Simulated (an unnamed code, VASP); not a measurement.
## CaC2 in two plane-wave programs

Aim: how closely do two programs agree when they are given the same cell, functional and k mesh? The cell is taken from a series of VASP runs on this material, whose earlier steps may have relaxed, scaled or displaced it; both programs get it as it stands.

Main program and level: unnamed code; plane waves, with VASP 6.6.1 beside it; zone-centre phonons at PBEsol.

### 1. Starting point

Symmetry: I4/mmm, No. 139, tetragonal system. Conventional cell: a = 3.869 Å, b = 3.869 Å, c = 6.404 Å, α = 90.00°, β = 90.00°, γ = 90.00°. Ca has 10 C at 2.57 to 2.81 Å nearest. C has 1 C at 1.26 Å and 5 Ca at 2.57 to 2.81 Å nearest. Farther neighbours are not listed.

### 2. VASP: zone-centre phonons, PBEsol

Second derivatives magnify differences that forces hide, and they need a tight electronic threshold.

Lines of VASP's logs that name or quote its potential files are left out.

INCAR reads:

```
SYSTEM = CaC2
PREC = Accurate
ENCUT = 520
EDIFF = 1E-08
NELM = 100
ISMEAR = 0
SIGMA = 0.02
LREAL = .FALSE.
ALGO = Normal
GGA = PS
NBANDS = 15
LORBIT = 11
LWAVE = .FALSE.
LCHARG = .FALSE.
KPAR = 4
IBRION = 8
LEPSILON = .TRUE.
```

POSCAR reads:

```
CaC2
1.0
   -1.9342990000      1.9342990000      3.2021110000
    1.9342990000     -1.9342990000      3.2021110000
    1.9342990000      1.9342990000     -3.2021110000
Ca C
1 2
Direct
    0.0000000000      0.0000000000      0.0000000000
    0.5986632771      0.5986632771      0.0000000000
    0.4013367229      0.4013367229      0.0000000000
```

KPOINTS reads:

```
Automatic mesh
0
Gamma
14 14 14
0 0 0
```

PAW data sets: Ca_sv and C (PBE family, release 64).

Launch:

```
$ mpirun -np 4 vasp_std
```

Numbers of over 12 decimals in the logs are rounded to 6 here.

Log:

```text
[banner, memory and clock lines left out]
running    4 mpi-ranks, on    1 nodes
 distrk:  each k-point on    1 cores,    4 groups
 distr:  one band on    1 cores,    1 groups

 POSCAR found type information on POSCAR CaC
 POSCAR found :  2 types and       3 ions
|                                                                             |
|               ----> ADVICE to this user running VASP <----                  |
|                                                                             |
|     You enforced a specific xc type in the INCAR file but a different       |
|     [... a line on the potential file left out ...]
|     I HOPE YOU KNOW WHAT YOU ARE DOING!                                     |
|                                                                             |

 LDA part: xc-table for (Slater+PW92), standard interpolation
 POSCAR, INCAR and KPOINTS ok, starting setup
 FFT: planning ... GRIDC
 FFT: planning ... GRID_SOFT
 FFT: planning ... GRID
 WAVECAR not read
 entering main loop
       N       E                     dE             d eps       ncg     rms          rms(c)
DAV:   1     0.116839976187E+03    0.11684E+03   -0.89440E+03  7320   0.114E+03
DAV:   2    -0.173639211073E+02   -0.13420E+03   -0.12890E+03  9063   0.280E+02
DAV:   3    -0.233163649966E+02   -0.59524E+01   -0.59274E+01 10049   0.583E+01
DAV:   4    -0.235697905787E+02   -0.25343E+00   -0.25334E+00 11824   0.102E+01
DAV:   5    -0.235713378749E+02   -0.15473E-02   -0.15472E-02  9925   0.854E-01    0.873E+00
DAV:   6    -0.213512446076E+02    0.22201E+01   -0.48488E+00  8790   0.120E+01    0.424E+00
DAV:   7    -0.211655504149E+02    0.18569E+00   -0.13687E+00 10975   0.620E+00    0.169E+00
DAV:   8    -0.211664503616E+02   -0.89995E-03   -0.21467E-01  9056   0.297E+00    0.451E-01
DAV:   9    -0.211591226709E+02    0.73277E-02   -0.33788E-02  9200   0.112E+00    0.128E-01
DAV:  10    -0.211596083834E+02   -0.48571E-03   -0.35294E-03 11481   0.373E-01    0.671E-02
DAV:  11    -0.211597025357E+02   -0.94152E-04   -0.14520E-04 10191   0.835E-02    0.502E-02
DAV:  12    -0.211596433308E+02    0.59205E-04   -0.24593E-04  9245   0.109E-01    0.793E-03
DAV:  13    -0.211596452891E+02   -0.19582E-05   -0.19659E-05 10575   0.311E-02    0.474E-03
DAV:  14    -0.211596450539E+02    0.23519E-06   -0.61456E-07  9569   0.662E-03    0.280E-03
DAV:  15    -0.211596447136E+02    0.34029E-06   -0.26139E-07  9161   0.377E-03    0.518E-04
DAV:  16    -0.211596446881E+02    0.25494E-07   -0.40677E-08  9218   0.117E-03    0.217E-04
DAV:  17    -0.211596446794E+02    0.86930E-08   -0.14829E-09  4906   0.299E-04
   1 F= -.21159645E+02 E0= -.21159645E+02  d E =-.119102E-46
 Linear response reoptimize wavefunctions to high precision
DAV:   1    -0.211596446640E+02    0.15427E-07   -0.67018E-10  5242   0.210E-04
DAV:   2    -0.211596446640E+02   -0.29104E-10   -0.29108E-10  4619   0.112E-04
 Linear response G [H, r] |phi>, progress :
  Direction:   1
       N       E                     dE             d eps       ncg     rms
RMM:   1    -0.619112985620E+02   -0.61911E+02    0.58329E+02 13629   0.146E+02
RMM:   2    -0.604061155493E+02    0.15052E+01   -0.10021E+01 12885   0.255E+01
RMM:   3    -0.610874754252E+02   -0.68136E+00   -0.47204E+00 16951   0.863E+00
RMM:   4    -0.612334181415E+02   -0.14594E+00   -0.11332E+00 18564   0.345E+00
RMM:   5    -0.612720594845E+02   -0.38641E-01   -0.24312E-01 18300   0.149E+00
RMM:   6    -0.612792441440E+02   -0.71847E-02   -0.59257E-02 18781   0.703E-01
RMM:   7    -0.612809796854E+02   -0.17355E-02   -0.20454E-02 18719   0.337E-01
RMM:   8    -0.612813574201E+02   -0.37773E-03   -0.92044E-03 18957   0.162E-01
RMM:   9    -0.612814457948E+02   -0.88375E-04   -0.36019E-03 18862   0.802E-02
RMM:  10    -0.612814890955E+02   -0.43301E-04   -0.23380E-03 19092   0.416E-02
RMM:  11    -0.612814812638E+02    0.78317E-05   -0.13005E-03 18672   0.211E-02
RMM:  12    -0.612814445828E+02    0.36681E-04   -0.72162E-04 18376   0.114E-02
RMM:  13    -0.612814407749E+02    0.38080E-05   -0.37768E-04 17920   0.625E-03
RMM:  14    -0.612814427423E+02   -0.19675E-05   -0.38482E-04 17801   0.369E-03
RMM:  15    -0.612814450441E+02   -0.23017E-05   -0.33478E-04 16938   0.230E-03
RMM:  16    -0.612814452181E+02   -0.17403E-06   -0.28133E-04 16050   0.155E-03
RMM:  17    -0.612814449485E+02    0.26958E-06   -0.23882E-04 14681   0.113E-03
RMM:  18    -0.612814450371E+02   -0.88554E-07   -0.21309E-04 13438   0.891E-04
RMM:  19    -0.612814452854E+02   -0.24836E-06   -0.20661E-04 12489   0.767E-04
RMM:  20    -0.612814455225E+02   -0.23706E-06   -0.20366E-04 11777   0.693E-04
RMM:  21    -0.612814440662E+02    0.14563E-05   -0.19833E-04 11143   0.649E-04
RMM:  22    -0.612814457700E+02   -0.17038E-05   -0.20635E-04 10618   0.623E-04
RMM:  23    -0.612814448883E+02    0.88168E-06   -0.19735E-04 10285   0.607E-04
[...]
RMM:   4    -0.414101118290E+00   -0.41096E-03   -0.27371E-03 30369   0.264E-01    0.679E-02
RMM:   5    -0.414186680230E+00   -0.85562E-04   -0.52177E-04 30305   0.102E-01    0.191E-02
RMM:   6    -0.414202215435E+00   -0.15535E-04   -0.13923E-04 32020   0.472E-02    0.243E-03
RMM:   7    -0.414191520639E+00    0.10695E-04   -0.47118E-05 31818   0.222E-02    0.229E-03
RMM:   8    -0.414188155642E+00    0.33650E-05   -0.26127E-05 32812   0.139E-02    0.336E-04
[...]
RMM:  36    -0.414193009413E+00   -0.54810E-08   -0.11402E-07 21393   0.229E-04    0.164E-05
RMM:  37    -0.414193018241E+00   -0.88276E-08   -0.73077E-08 24741   0.210E-04    0.177E-05
 first order change of Fermi-energy  -0.92049E-04
 force on displaced ion       1 direction 1 :  -2.622   0.000   0.000
 Born effective charge ion    1 direction 1 :   2.363   0.000   0.000
 Linear response progress:
  Degree of freedom:   2/  4
       N       E                     dE             d eps       ncg     rms          rms(c)
RMM:   1    -0.447822046113E+00   -0.44782E+00    0.10695E+00  8652   0.114E+01
RMM:   2    -0.403275061188E+00    0.44547E-01   -0.85910E-02 11442   0.216E+00    0.215E-01
RMM:   3    -0.404470362755E+00   -0.11953E-02   -0.24626E-02 14343   0.699E-01    0.149E-01
RMM:   4    -0.405212571456E+00   -0.74221E-03   -0.46500E-03 16408   0.262E-01    0.973E-02
RMM:   5    -0.404945080212E+00    0.26749E-03   -0.37884E-04 14917   0.118E-01    0.155E-02
RMM:   6    -0.405004782822E+00   -0.59703E-04   -0.97068E-05 16630   0.414E-02    0.795E-03
RMM:   7    -0.404999918972E+00    0.48638E-05   -0.24637E-05 16845   0.186E-02    0.327E-03
RMM:   8    -0.405000720574E+00   -0.80160E-06   -0.15113E-05 17233   0.104E-02    0.906E-04
RMM:   9    -0.405000720661E+00   -0.86262E-10   -0.12144E-05 18161   0.647E-03    0.592E-04
RMM:  10    -0.405002185372E+00   -0.14647E-05   -0.11032E-05 18132   0.460E-03    0.485E-04
RMM:  11    -0.405002617878E+00   -0.43251E-06   -0.91759E-06 18258   0.364E-03    0.160E-04
RMM:  12    -0.405003231462E+00   -0.61358E-06   -0.74310E-06 18230   0.305E-03    0.734E-05
RMM:  13    -0.405003623390E+00   -0.39193E-06   -0.60412E-06 18809   0.258E-03    0.307E-05
RMM:  14    -0.405004013430E+00   -0.39004E-06   -0.49548E-06 18579   0.228E-03    0.342E-05
[...]
RMM:  20    -0.405005395959E+00   -0.94351E-07   -0.16518E-06 18230   0.130E-03    0.855E-05
RMM:  21    -0.405005413267E+00   -0.17308E-07   -0.14240E-06 16462   0.119E-03    0.110E-04
RMM:  22    -0.405005585136E+00   -0.17187E-06   -0.11575E-06 15847   0.111E-03    0.111E-04
RMM:  23    -0.405005397208E+00    0.18793E-06   -0.10176E-06 16920   0.104E-03    0.157E-04
RMM:  24    -0.405005381941E+00    0.15267E-07   -0.84688E-07 16453   0.935E-04    0.180E-04
RMM:  25    -0.405005447255E+00   -0.65314E-07   -0.72853E-07 15500   0.855E-04    0.191E-04
RMM:  26    -0.405005538908E+00   -0.91654E-07   -0.59602E-07 15190   0.789E-04    0.197E-04
RMM:  27    -0.405005566779E+00   -0.27870E-07   -0.50644E-07 15748   0.717E-04    0.210E-04
 first order change of Fermi-energy   0.20433E-04
 force on displaced ion       1 direction 3 :  -0.000  -0.000  -4.812
 Born effective charge ion    1 direction 3 :   0.000   0.000   2.031
 Linear response progress:
  Degree of freedom:   3/  4
       N       E                     dE             d eps       ncg     rms          rms(c)
RMM:   1    -0.114995241357E+00   -0.11500E+00    0.17098E-02 48379   0.152E+00
RMM:   2    -0.114121936717E+00    0.87330E-03   -0.45032E-03 44169   0.363E-01    0.213E-01
RMM:   3    -0.114268416341E+00   -0.14648E-03   -0.92346E-04 42363   0.155E-01    0.108E-01
RMM:   4    -0.114984119541E+00   -0.71570E-03   -0.54375E-04 43887   0.118E-01    0.234E-02
RMM:   5    -0.114852559491E+00    0.13156E-03   -0.67165E-05 49232   0.360E-02    0.259E-03
RMM:   6    -0.114872072633E+00   -0.19513E-04   -0.12731E-05 51368   0.131E-02    0.138E-03
RMM:   7    -0.114860168615E+00    0.11904E-04   -0.23881E-06 55543   0.539E-03    0.389E-04
RMM:   8    -0.114865804445E+00   -0.56358E-05   -0.36998E-07 56658   0.234E-03    0.183E-04
RMM:   9    -0.114865298525E+00    0.50592E-06    0.87712E-08 57410   0.104E-03    0.366E-05
RMM:  10    -0.114865460237E+00   -0.16171E-06   -0.14050E-06 59579   0.495E-04    0.251E-05
RMM:  11    -0.114865223809E+00    0.23643E-06   -0.66150E-08 59514   0.234E-04    0.596E-06
RMM:  12    -0.114865239026E+00   -0.15217E-07   -0.43361E-07 59848   0.122E-04    0.445E-06
RMM:  13    -0.114865224993E+00    0.14033E-07   -0.57121E-08 60591   0.659E-05    0.178E-06
RMM:  14    -0.114865204946E+00    0.20047E-07   -0.69130E-08 59224   0.423E-05    0.908E-07
RMM:  15    -0.114865213152E+00   -0.82061E-08   -0.35540E-08 58024   0.305E-05    0.511E-07
 first order change of Fermi-energy  -0.17384E-04
 force on displaced ion       2 direction 1 :  -2.599  -0.000   0.000
 Born effective charge ion    2 direction 1 :  -1.183   0.000   0.000
 Linear response progress:
  Degree of freedom:   4/  4
       N       E                     dE             d eps       ncg     rms          rms(c)
RMM:   1    -0.142944392952E+00   -0.14294E+00    0.92224E-02 17157   0.184E+00
RMM:   2    -0.140602576802E+00    0.23418E-02   -0.90514E-03 14697   0.485E-01    0.402E-01
RMM:   3    -0.137666645538E+00    0.29359E-02   -0.10741E-02 13432   0.441E-01    0.182E-01
RMM:   4    -0.138157381242E+00   -0.49074E-03   -0.18205E-03 15158   0.192E-01    0.879E-02
RMM:   5    -0.138455070512E+00   -0.29769E-03   -0.27227E-04 14877   0.691E-02    0.432E-02
RMM:   6    -0.138718345125E+00   -0.26327E-03   -0.54954E-05 15016   0.358E-02    0.455E-03
RMM:   7    -0.138711465753E+00    0.68794E-05   -0.18112E-05 16363   0.177E-02    0.326E-03
RMM:   8    -0.138714738299E+00   -0.32725E-05   -0.13062E-05 17844   0.855E-03    0.808E-04
RMM:   9    -0.138716662530E+00   -0.19242E-05   -0.83645E-06 19200   0.399E-03    0.685E-04
RMM:  10    -0.138716670159E+00   -0.76290E-08   -0.62909E-06 17483   0.219E-03    0.131E-04
RMM:  11    -0.138717193436E+00   -0.52328E-06   -0.19580E-06 19065   0.108E-03    0.901E-05
RMM:  12    -0.138717149848E+00    0.43587E-07   -0.10121E-06 19027   0.530E-04    0.433E-05
RMM:  13    -0.138717297350E+00   -0.14750E-06   -0.59013E-07 19257   0.285E-04    0.187E-05
RMM:  14    -0.138717213182E+00    0.84169E-07   -0.37695E-07 19120   0.151E-04    0.117E-05
RMM:  15    -0.138717232767E+00   -0.19586E-07   -0.17019E-07 19651   0.879E-05    0.513E-06
RMM:  16    -0.138717236496E+00   -0.37286E-08   -0.14873E-07 19315   0.554E-05    0.430E-06
RMM:  17    -0.138717251547E+00   -0.15051E-07   -0.62380E-08 18712   0.399E-05    0.945E-07
RMM:  18    -0.138717250379E+00    0.11684E-08   -0.60131E-08 18906   0.306E-05    0.940E-07
 first order change of Fermi-energy  -0.17613E+01
 force on displaced ion       2 direction 3 :  -0.000  -0.000 -76.928
 Born effective charge ion    2 direction 3 :   0.000   0.000  -1.017
 Born effective charges drift removed
 Linear response finished
```

[end of part 1 of 2]

[Lines on the potential files, build, host, timing and source positions are cut from VASP's logs without a mark.]

[Logs are printed without paths, hosts, clocks, repeated set-up lines and the standing remarks that a program may print on its own settings, such as how far it seeks lower states.]

[Hosts, paths, dates, database ids (printed as entryN), source tags and the programs' standing remarks are cut or masked in the printed files.]
